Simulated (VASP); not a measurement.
# InRh (Pm-3m) in VASP: a series of runs, part 2 of 2

VASP 6.6.1.

### 3 Single point, r2SCAN

The input, POSCAR:

```
InRh
1.0
    3.2042501546      0.0000000000      0.0000000000
    0.0000000000      3.2042501546      0.0000000000
    0.0000000000      0.0000000000      3.2042501546
In Rh
1 1
Direct
    0.5000000000      0.5000000000      0.5000000000
    0.0000000000      0.0000000000      0.0000000000
```

The input, INCAR.step1:

```
SYSTEM = InRh
ALGO     = Normal         ! electronic algorithm
EDIFF    = 1E-4           ! SCF threshold, eV
ENCUT    = 520            ! plane-wave cutoff, eV
GGA      = PE             ! functional
ISMEAR   = 0              ! smearing method
LASPH    = .True.         ! aspherical terms in the spheres
LCHARG   = .False.        ! write CHGCAR
LREAL    = .False.        ! projectors in reciprocal space
LWAVE    = .True.         ! write WAVECAR
NBANDS   = 21             ! bands
NELM     = 100            ! most SCF steps
PREC     = Accurate       ! precision mode
SIGMA    = 0.1            ! smearing width, eV
```

The input, INCAR.step2:

```
SYSTEM = InRh
ALGO     = Normal         ! electronic algorithm
EDIFF    = 1E-6           ! SCF threshold, eV
ENCUT    = 520            ! plane-wave cutoff, eV
ISIF     = 2              ! what is computed and relaxed
ISMEAR   = 0              ! smearing method
ISTART   = 1            
LASPH    = .True.         ! aspherical terms in the spheres
LCHARG   = .False.        ! write CHGCAR
LMIXTAU  = .True.       
LREAL    = .False.        ! projectors in reciprocal space
LWAVE    = .False.        ! write WAVECAR
METAGGA  = R2SCAN         ! meta-GGA
NBANDS   = 21             ! bands
NELM     = 100            ! most SCF steps
PREC     = Accurate       ! precision mode
SIGMA    = 0.1            ! smearing width, eV
```

The input, KPOINTS:

```
k-points
0
Gamma
  14 14 14
  0 0 0
```

Potentials or basis: VASP PAW PBE potentials, release 64 (In_d, Rh_pv).

Launch:

```
cat potpaw_PBE.64/In_d/POTCAR potpaw_PBE.64/Rh_pv/POTCAR > POTCAR
cp INCAR.step1 INCAR
mpirun -np 1 vasp_std > vasp.out
cp INCAR.step2 INCAR
mpirun -np 1 vasp_std > vasp.out
```

Run time: 81 s. Hardware: 1 thread of Intel Xeon Platinum 8488C (Sapphire Rapids), shared host; peak memory 0.21 GiB.

Results (log left out):

| Property | Result |
| --- | --- |
| Free energy | -47.7230 eV |
| Pressure | 0.8 GPa |
| Band gap on the k mesh | none (metal or under the smearing width) |

Levels at points of the mesh, in eV from the Fermi level:
```csv
k point,band 10,band 11,band 12,band 13,band 14,band 15,band 16,band 17,band 18,band 19
"(0.00, 0.00, 0.00)",-3.56,-3.56,-1.37,-1.37,-1.37,4.88,4.88,4.88,11.60,12.00
"(0.50, 0.00, 0.00)",-6.45,-3.55,-2.79,-2.79,-1.48,0.03,10.40,11.30,11.30,12.05
"(0.50, 0.50, 0.00)",-3.16,-2.44,-2.44,-1.96,-1.96,-0.57,3.07,3.77,10.61,12.14
"(0.50, 0.50, 0.50)",-5.02,-5.02,-0.51,-0.51,0.61,4.37,4.37,4.37,5.85,5.85
```

Caveat: the PAW data sets were made with another functional, which shifts forces and pressure a little.

### 4 Relaxation of cell and atoms, r2SCAN

This run uses another cell than the first one, of 16.32 Å³/atom, 0.992 times its volume.

The input, POSCAR:

```
InRh
1.0
    3.1960000000      0.0000000000      0.0000000000
    0.0000000000      3.1960000000      0.0000000000
    0.0000000000      0.0000000000      3.1960000000
In Rh
1 1
Direct
    0.5000000000      0.5000000000      0.5000000000
    0.0000000000      0.0000000000      0.0000000000
```

The input, INCAR.step1:

```
SYSTEM = InRh
ALGO     = Normal         ! electronic algorithm
EDIFF    = 1E-4           ! SCF threshold, eV
ENCUT    = 600            ! plane-wave cutoff, eV
GGA      = PE             ! functional
ISMEAR   = 0              ! smearing method
LASPH    = .TRUE.         ! aspherical terms in the spheres
LCHARG   = .FALSE.        ! write CHGCAR
LREAL    = .FALSE.        ! projectors in reciprocal space
LWAVE    = .TRUE.         ! write WAVECAR
NELM     = 100            ! most SCF steps
PREC     = Accurate       ! precision mode
SIGMA    = 0.1            ! smearing width, eV
```

The input, INCAR.step2:

```
SYSTEM = InRh
ALGO     = Normal         ! electronic algorithm
EDIFF    = 1E-6           ! SCF threshold, eV
EDIFFG   = -0.005         ! ionic threshold
ENCUT    = 600            ! plane-wave cutoff, eV
IBRION   = 2              ! ionic algorithm
ISIF     = 3              ! what is computed and relaxed
ISMEAR   = 0              ! smearing method
ISTART   = 1            
LASPH    = .TRUE.         ! aspherical terms in the spheres
LCHARG   = .FALSE.        ! write CHGCAR
LMIXTAU  = .TRUE.       
LREAL    = .FALSE.        ! projectors in reciprocal space
LWAVE    = .FALSE.        ! write WAVECAR
METAGGA  = R2SCAN         ! meta-GGA
NELM     = 100            ! most SCF steps
NSW      = 100            ! ionic steps
PREC     = Accurate       ! precision mode
SIGMA    = 0.1            ! smearing width, eV
```

The input, KPOINTS:

```
k-points
0
G
  14 14 14
  0 0 0
```

Potentials or basis: VASP PAW PBE potentials, release 64 (In_d, Rh_pv).

Launch:

```
cat potpaw_PBE.64/In_d/POTCAR potpaw_PBE.64/Rh_pv/POTCAR > POTCAR
cp INCAR.step1 INCAR
mpirun -np 1 vasp_std > vasp.out
cp INCAR.step2 INCAR
mpirun -np 1 vasp_std > vasp.out
```

OUTCAR:

```text
SYSTEM = InRh
   EDIFF = 1E-6
   EDIFFG = -0.005
   ENCUT = 600
   IBRION = 2
   ISIF = 3
   ISMEAR = 0
   ISTART = 1
   LASPH = .TRUE.
   LREAL = .FALSE.
   METAGGA = R2SCAN
   NELM = 100
   NSW = 100
   PREC = Accurate

 ion  position               nearest neighbor table
   1  0.500  0.500  0.500-   2 2.77   2 2.77   2 2.77   2 2.77   2 2.77   2 2.77   2 2.77   2 2.77

   2  0.000  0.000  0.000-   1 2.77   1 2.77   1 2.77   1 2.77   1 2.77   1 2.77   1 2.77   1 2.77

  LATTYP: Found a simple cubic cell.
 ALAT       =     3.1960000000

  Lattice vectors:

 A1 = (   3.1960000000,   0.0000000000,   0.0000000000)
 A2 = (   0.0000000000,   3.1960000000,   0.0000000000)
 A3 = (   0.0000000000,   0.0000000000,   3.1960000000)

Analysis of symmetry for initial positions (statically):
[... 255 lines left out ...]
  free energy    TOTEN  =       -47.72240385 eV

  energy without entropy =      -47.71689560  energy(sigma->0) =      -47.71964973

 E-fermi :  11.3500     XC(G=0): -13.8046

 val. band max:       11.3466295943   @ k =   0.5000   0.2143   0.0000
 cond. band min:      11.3739647175   @ k =   0.5000   0.1429   0.0000
 fundamental gap:      0.0273351232
 Fermi energy:        11.3500160030

 k-point     1 :       0.0000    0.0000    0.0000
  band No.  band energies     occupation
      1     -36.2329      2.00000
      2     -36.2329      2.00000
      3     -36.2329      2.00000
      4      -4.2500      2.00000
      5      -4.2500      2.00000
      6      -3.7460      2.00000
[... 481 lines left out ...]
      5      -3.9619      2.00000
      6      -3.8646      2.00000
[... 10 lines left out ...]
     17      20.5301      0.00000
     18      20.8232      0.00000

 [... further k-points ...]

------------------------ aborting loop because EDIFF is reached ----------------------------------------

  FORCE on cell =-STRESS in cart. coord.  units (eV):
  Direction    XX          YY          ZZ          XY          YZ          ZX
  --------------------------------------------------------------------------------------
  -------------------------------------------------------------------------------------
  Total        0.0058588      0.0058588      0.0058588      0.0000000      0.0000000     -0.0000000
  in kB        0.2839475      0.2839475      0.2839475      0.0000000      0.0000000     -0.0000000
  external PRESSURE =       0.2839475 kB  Pullay stress =       0.0000000 kB
[... 17 lines left out ...]
  FREE ENERGIE OF THE ION-ELECTRON SYSTEM (eV)
  ---------------------------------------------------
  free  energy   TOTEN  =       -47.7224038513 eV

  energy  without entropy=      -47.7168956001  energy(sigma->0) =      -47.71964973

 reached required accuracy - stopping structural energy minimisation
```

Run time: 7.3 min. Hardware: 1 thread of Intel Xeon Platinum 8488C (Sapphire Rapids), shared host; peak memory 0.24 GiB.

Results:

* Free energy: -47.7224 eV
* Relaxed volume: 16.53 Å³/atom
* Relaxed cell: a = 3.209 Å, b = 3.209 Å, c = 3.209 Å, α = 90.00°, β = 90.00°, γ = 90.00°
* Space group after relaxing (to 0.05 Å): Pm-3m (No. 221)
* Energy gained by relaxing: 1.4 meV/atom
* Ionic steps: 3
* Pressure after relaxing: 0.0 GPa
* Band gap on the k mesh: none (metal or under the smearing width)

Step by step:
```csv
step,energy change (eV),largest force (eV/Å),pressure (GPa),volume (Å³)
1,0.0000,0.0000,2.22,32.65
2,0.0041,0.0000,-3.24,33.73
3,-0.0028,0.0000,0.03,33.06
```

Final structure:
```
In Rh
1.0
     3.20943    0.00000    0.00000
     0.00000    3.20943    0.00000
     0.00000    0.00000    3.20943
In Rh
1 1
Direct
  0.50000 0.50000 0.50000
  0.00000 0.00000 0.00000
```

Caveat: the PAW data sets were made with another functional, which shifts forces and pressure a little.
